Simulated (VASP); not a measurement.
# YbB6: the band gap up a ladder of functionals, part 6 of 6

Aim: compute the gap of YbB6 from the cheapest level upwards and hold each value against experiment. The start is a computed cell from the Materials Project.

VASP 6.6.1, plane waves and PAW; the level of theory is named at each step.

So far. Step 9 (Bands with HSE06, k 4×4×4): There is no gap at this level: valence and conduction bands touch or overlap by little. Step 10 (Bands with PBEsol + SOC): The gap is 0.04 eV, direct. So small a gap away from the labelled points may be a crossing that the sampling misses. PBEsol gave none; this run took 6.4 times the core time. The direct gap lies -0.28 eV from the measured 0.32 eV.

### Step 11. Bands with TB-mBJ + SOC

This step: TB-mBJ, spin-orbit coupling, spin-polarised from a ferromagnetic start; plane waves and PAW (Yb, B) (VASP 6.6.1).

Contents of INCAR:

```
SYSTEM = YbB6
PREC = Accurate
ENCUT = 450
EDIFF = 1E-06
NELM = 150
ISMEAR = 0
SIGMA = 0.02
LREAL = .FALSE.
ALGO = Normal
METAGGA = MBJ
LASPH = .TRUE.
LNONCOLLINEAR = .TRUE.
MAGMOM = 1 0 0 0 0 0 0 0 0 0 0 0 0 0 0 0 0 0 0 0 0
NBANDS = 56
GGA_COMPAT = .FALSE.
LSORBIT = .TRUE.
LORBMOM = .TRUE.
ISYM = -1
LMAXMIX = 6
AMIX = 0.2
BMIX = 1E-04
AMIX_MAG = 0.8
BMIX_MAG = 1E-04
LORBIT = 11
LWAVE = .FALSE.
LCHARG = .FALSE.
KPAR = 8
```

Contents of POSCAR:

```
YbB6
1.0
    4.1283710000      0.0000000000      0.0000000000
    0.0000000000      4.1283710000      0.0000000000
    0.0000000000      0.0000000000      4.1283710000
Yb B
1 6
Direct
    0.0000000000      0.0000000000      0.0000000000
    0.7985550000      0.5000000000      0.5000000000
    0.2014450000      0.5000000000      0.5000000000
    0.5000000000      0.5000000000      0.7985550000
    0.5000000000      0.5000000000      0.2014450000
    0.5000000000      0.2014450000      0.5000000000
    0.5000000000      0.7985550000      0.5000000000
```

Contents of KPOINTS:

```
Automatic mesh
0
Gamma
4 4 4
0 0 0
```

Contents of KPOINTS_OPT:

```
Line mode
12
Line-mode
Reciprocal
  0.00000000   0.00000000   0.00000000 GAMMA
  0.00000000   0.50000000   0.00000000 X

  0.00000000   0.50000000   0.00000000 X
  0.50000000   0.50000000   0.00000000 M

  0.50000000   0.50000000   0.00000000 M
  0.00000000   0.00000000   0.00000000 GAMMA

  0.00000000   0.00000000   0.00000000 GAMMA
  0.50000000   0.50000000   0.50000000 R

  0.50000000   0.50000000   0.50000000 R
  0.00000000   0.50000000   0.00000000 X

  0.50000000   0.50000000   0.00000000 M
  0.50000000   0.50000000   0.50000000 R
```

The projector-augmented-wave data sets are Yb and B (PBE family, release 64).

Launch:

```console
$ mpirun -np 8 vasp_ncl
```

The log of the run:

```text
[... set-up lines as in an earlier step ...]
 entering main loop
       N       E                     dE             d eps       ncg     rms          rms(c)
DAV:   1     0.105087138742E+04    0.10509E+04   -0.13371E+04 12024   0.727E+03
DAV:   2     0.757431993853E+03   -0.29344E+03   -0.26959E+03 12648   0.107E+03
DAV:   3     0.697367623663E+03   -0.60064E+02   -0.56377E+02 11040   0.272E+02
DAV:   4     0.688320313716E+03   -0.90473E+01   -0.84887E+01 12728   0.787E+01
[...]
DAV:  97     0.707240104225E+03   -0.33918E-05   -0.74137E-08  4256   0.476E-03    0.212E-02
DAV:  98     0.707240107042E+03    0.28163E-05   -0.51220E-08  4256   0.436E-03    0.209E-02
DAV:  99     0.707240107299E+03    0.25720E-06   -0.31053E-08  4256   0.436E-03
   1 F= 0.70724011E+03 E0= 0.70724011E+03  d E =-.763587E-05  mag=    -0.0002    -0.0000     0.0003
 Start KPOINTS_OPT (optional k-point list driver)
k-point batch [1-64\72]
       N       E                     dE             ncg
DAV:   1     0.134556818785E+05   -0.37699E+05    12072
DAV:   2    -0.607158078874E+04   -0.19527E+05    12104
DAV:   3    -0.103047328089E+05   -0.42332E+04    10408
DAV:   4    -0.109421343885E+05   -0.63740E+03    11704
[...]
DAV:  13    -0.111688416661E+05   -0.66483E-05     7544
DAV:  14    -0.111688416672E+05   -0.11376E-05     6544
DAV:  15    -0.111688416677E+05   -0.45292E-06     6368
k-point batch [65-72\72]
       N       E                     dE             ncg
DAV:   1     0.513566841586E+05   -0.94078E+04     1520
DAV:   2     0.489543010428E+05   -0.24024E+04     1520
DAV:   3     0.484133272262E+05   -0.54097E+03     1328
DAV:   4     0.483369038060E+05   -0.76423E+02     1480
[...]
DAV:  11     0.483091856192E+05   -0.34974E-04     1576
DAV:  12     0.483091856148E+05   -0.43770E-05     1224
DAV:  13     0.483091856145E+05   -0.28803E-06      872
```

Wall time 25 min (8 MPI ranks of AMD EPYC 7R43, shared host); peak memory 5.8 GiB; 3.3 h of CPU time.

OUTCAR, selected parts (step 11):

```text
  Total     -215.5399554   -215.5399877   -215.5400546      0.0000091      0.0000331      0.0000235
  in kB    -4907.9735676  -4907.9743035  -4907.9758262      0.0002083      0.0007546      0.0005362
  external PRESSURE =   -4907.9745658 kB  Pullay stress =       0.0000000 kB

 POSITION                                       TOTAL-FORCE (eV/Angst)
 -----------------------------------------------------------------------------------
      0.00000      0.00000      0.00000        -0.000022      0.000012      0.000034
      3.29673      2.06419      2.06419         0.794441     -0.000005     -0.000005
      0.83164      2.06419      2.06419        -0.794431     -0.000006     -0.000004
      2.06419      2.06419      3.29673         0.000002     -0.000005      0.794434
      2.06419      2.06419      0.83164         0.000004     -0.000007     -0.794450
      2.06419      0.83164      2.06419         0.000003     -0.794444     -0.000005
      2.06419      3.29673      2.06419         0.000003      0.794456     -0.000003
 -----------------------------------------------------------------------------------
    total drift:                               -0.000028     -0.000003      0.000051

  FREE ENERGIE OF THE ION-ELECTRON SYSTEM (eV)
  ---------------------------------------------------
  free  energy   TOTEN  =       707.2401072987 eV

  energy  without entropy=      707.2401149346  energy(sigma->0) =      707.24011112

 magnetization (x)
# of ion       s       p       d       f       tot
--------------------------------------------------
    1       -0.000   0.000   0.000  -0.000  -0.000
    2        0.000   0.000   0.000   0.000   0.000
    3        0.000   0.000   0.000   0.000   0.000
    4       -0.000  -0.000   0.000   0.000  -0.000
    5       -0.000  -0.000   0.000   0.000  -0.000
    6        0.000   0.000   0.000   0.000   0.000
    7        0.000   0.000   0.000   0.000   0.000
--------------------------------------------------
tot         -0.000   0.000   0.000  -0.000  -0.000

 magnetization (y)
# of ion       s       p       d       f       tot
--------------------------------------------------
    1       -0.000   0.000   0.000  -0.000  -0.000
    2        0.000   0.000   0.000   0.000   0.000
    3       -0.000  -0.000   0.000   0.000  -0.000
    4       -0.000   0.000   0.000   0.000  -0.000
    5        0.000   0.000   0.000   0.000   0.000
    6       -0.000  -0.000   0.000   0.000  -0.000
    7        0.000   0.000   0.000   0.000   0.000
--------------------------------------------------
tot         -0.000   0.000   0.000  -0.000  -0.000

 magnetization (z)
# of ion       s       p       d       f       tot
--------------------------------------------------
    1        0.000  -0.000  -0.000   0.000   0.000
    2       -0.000  -0.000   0.000   0.000  -0.000
    3       -0.000  -0.000   0.000   0.000  -0.000
    4        0.000   0.000   0.000   0.000   0.000
    5       -0.000  -0.000   0.000   0.000  -0.000
    6       -0.000  -0.000   0.000   0.000  -0.000
    7       -0.000  -0.000   0.000   0.000  -0.000
--------------------------------------------------
tot          0.000  -0.000  -0.000   0.000   0.000

[... 2 parts as in an earlier step ...]

[... 1 further part left out ...]
[key lines of the parts left out:]
E-fermi :   5.1850
```

The electronic bands at the labelled points (eV, zero at the valence-band top; v1 is the highest filled band, c1 the lowest empty one):

| point | v4 | v3 | v2 | v1 | c1 | c2 | c3 | c4 |
| --- | --- | --- | --- | --- | --- | --- | --- | --- |
| Γ | -0.17 | -0.17 | -0.06 | -0.06 | 2.19 | 2.19 | 2.20 | 2.20 |
| 0.45 of the way | -0.08 | -0.08 | -0.04 | -0.04 | 0.42 | 0.42 | 2.97 | 2.97 |
| X | -0.06 | -0.06 | -0.02 | -0.02 | 0.07 | 0.08 | 2.66 | 2.66 |
| 0.55 of the way | -0.07 | -0.07 | -0.05 | -0.05 | 0.88 | 0.88 | 2.54 | 2.54 |
| M | -0.07 | -0.07 | -0.06 | -0.06 | 2.42 | 2.42 | 2.58 | 2.58 |
| 0.45 of the way | -0.07 | -0.07 | -0.03 | -0.03 | 1.39 | 1.39 | 1.68 | 1.68 |
| Γ | -0.17 | -0.17 | -0.06 | -0.06 | 2.19 | 2.19 | 2.20 | 2.20 |
| 0.55 of the way | -0.08 | -0.08 | -0.05 | -0.05 | 3.20 | 3.20 | 3.22 | 3.22 |
| R | -0.10 | -0.10 | -0.10 | -0.10 | 2.97 | 2.97 | 5.01 | 5.01 |
| 0.55 of the way | -0.07 | -0.07 | -0.06 | -0.06 | 1.85 | 1.85 | 3.51 | 3.51 |
| X | -0.06 | -0.06 | -0.02 | -0.02 | 0.07 | 0.08 | 2.66 | 2.66 |
| jump to M | -0.07 | -0.07 | -0.06 | -0.06 | 2.42 | 2.42 | 2.58 | 2.58 |
| 0.45 of the way | -0.09 | -0.09 | -0.08 | -0.08 | 3.74 | 3.74 | 3.85 | 3.85 |
| R | -0.10 | -0.10 | -0.10 | -0.10 | 2.97 | 2.97 | 5.01 | 5.01 |

Of the projections kept (Yb, B), the largest for each band there; the rest of the weight can lie on other orbitals:

| point | v4 | v3 | v2 | v1 | c1 | c2 | c3 | c4 |
| --- | --- | --- | --- | --- | --- | --- | --- | --- |
| Γ | Yb 0.99 | Yb 0.99 | Yb 1.00 | Yb 1.00 | B 0.86 | B 0.86 | B 0.84 | B 0.84 |
| X | Yb 1.00 | Yb 1.00 | Yb 0.99 | Yb 0.99 | Yb 0.90 | Yb 0.90 | B 0.60 | B 0.60 |
| M | Yb 0.99 | Yb 0.99 | Yb 0.99 | Yb 0.99 | B 0.74 | B 0.74 | B 0.79 | B 0.79 |
| Γ | Yb 0.99 | Yb 0.99 | Yb 1.00 | Yb 1.00 | B 0.86 | B 0.86 | B 0.84 | B 0.84 |
| R | Yb 1.00 | Yb 1.00 | Yb 1.00 | Yb 1.00 | Yb 1.00 | Yb 1.00 | B 0.91 | B 0.91 |
| X | Yb 1.00 | Yb 1.00 | Yb 0.99 | Yb 0.99 | Yb 0.90 | Yb 0.90 | B 0.60 | B 0.60 |

The gap is 0.03 eV, direct. So small a gap away from the labelled points may be a crossing that the sampling misses. The direct gap lies -0.29 eV from the measured 0.32 eV.

### Step 12. The ladder as a table

This step: ladder of functionals on one cell; plane waves and PAW (VASP 6.6.1).

This step runs nothing: it gathers the runs above.

A gap of 0 means none; cost is the wall time of each run, as given at its step, times its ranks, without the set-up around it; direct gaps are within one spin. Results by level, by row:

| level | gap (eV) | least direct gap (eV) | pressure (GPa) | largest site moment (μB) | cost (core minutes) |
| --- | --- | --- | --- | --- | --- |
| LDA | 0 | - | -7.89 | 0 | 17.7 |
| PBEsol | 0 | - | -3.75 | 0 | 20.7 |
| r2SCAN | 0 | - | -2.16 | 0 | 75.5 |
| LAK | 0 | - | -0.73 | 0 | 73.1 |
| SCAN | 0 | - | -3.51 | 0 | 55.7 |
| HSE06 | 0 | - | - | 0 | 440 |
| PBEsol + SOC | 0.043 | 0.043 | -3.49 | - | 132 |
| TB-mBJ + SOC | 0.026 | 0.026 | - | - | 198 |

### Step 13. Summary of results

```yaml
gap_lda: none
gap_pbesol: none
gap_r2scan: none
gap_lak: none
gap_scan: none
gap_hse06: none
gap_pbesol_soc: 0.0431 eV
gap_tb_mbj_soc: 0.0258 eV
```

**Reading.** For YbB6 no level without spin-orbit coupling gives a gap. No level that was run with spin-orbit coupling brings the direct gap within 0.15 eV of experiment (a bound picked here). HSE06 gives no gap where PBEsol gives none, at about 21 times the core time, though on fewer points of the path. LDA, PBEsol, r2SCAN, LAK, SCAN and HSE06 give no gap, while the others do. A closed gap counts as 0 beside experiment, though overlapping or inverted bands miss by more. All levels use one geometry and one mesh, kept coarse to afford the hybrids, so no gap here is fully converged. Costs come from a shared host, and the hybrids use PRECFOCK = Fast. Not obtained: TB-mBJ, because the run crashed. These are single-particle gaps of a static lattice, without excitons or temperature.

Calculation against experiment:

```
                  quantity  measured  PBEsol + spin-orbit  TB-mBJ + spin-orbit
band gap (direct gap) (eV)      0.32      0.04 (-0.28 eV)      0.03 (-0.29 eV)
```

Measured values from arxiv:1508.07212 (2015).

**Verdict.** For the band gap, of the levels listed nearest comes PBEsol + spin-orbit (-0.28 eV, a clear miss) and farthest TB-mBJ + spin-orbit (-0.29 eV, a clear miss). Zero-point and thermal motion shift the measured gap. No cell relaxation is part of this session.

[Lines on the potential files, build, host, timing and source positions are cut from VASP's logs without a mark.]

[Logs are printed without paths, hosts, clocks, repeated set-up lines and the standing remarks that a program may print on its own settings, such as how far it seeks lower states.]

[Hosts, paths, dates, database ids (printed as entryN), source tags and the programs' standing remarks are cut or masked in the printed files.]

[A measured line is paired with the nearest computed mode of its activity, which favours agreement.]

[In band tables of VASP the shares of atoms and orbitals are scaled to a sum of 1 inside the atoms' spheres.]
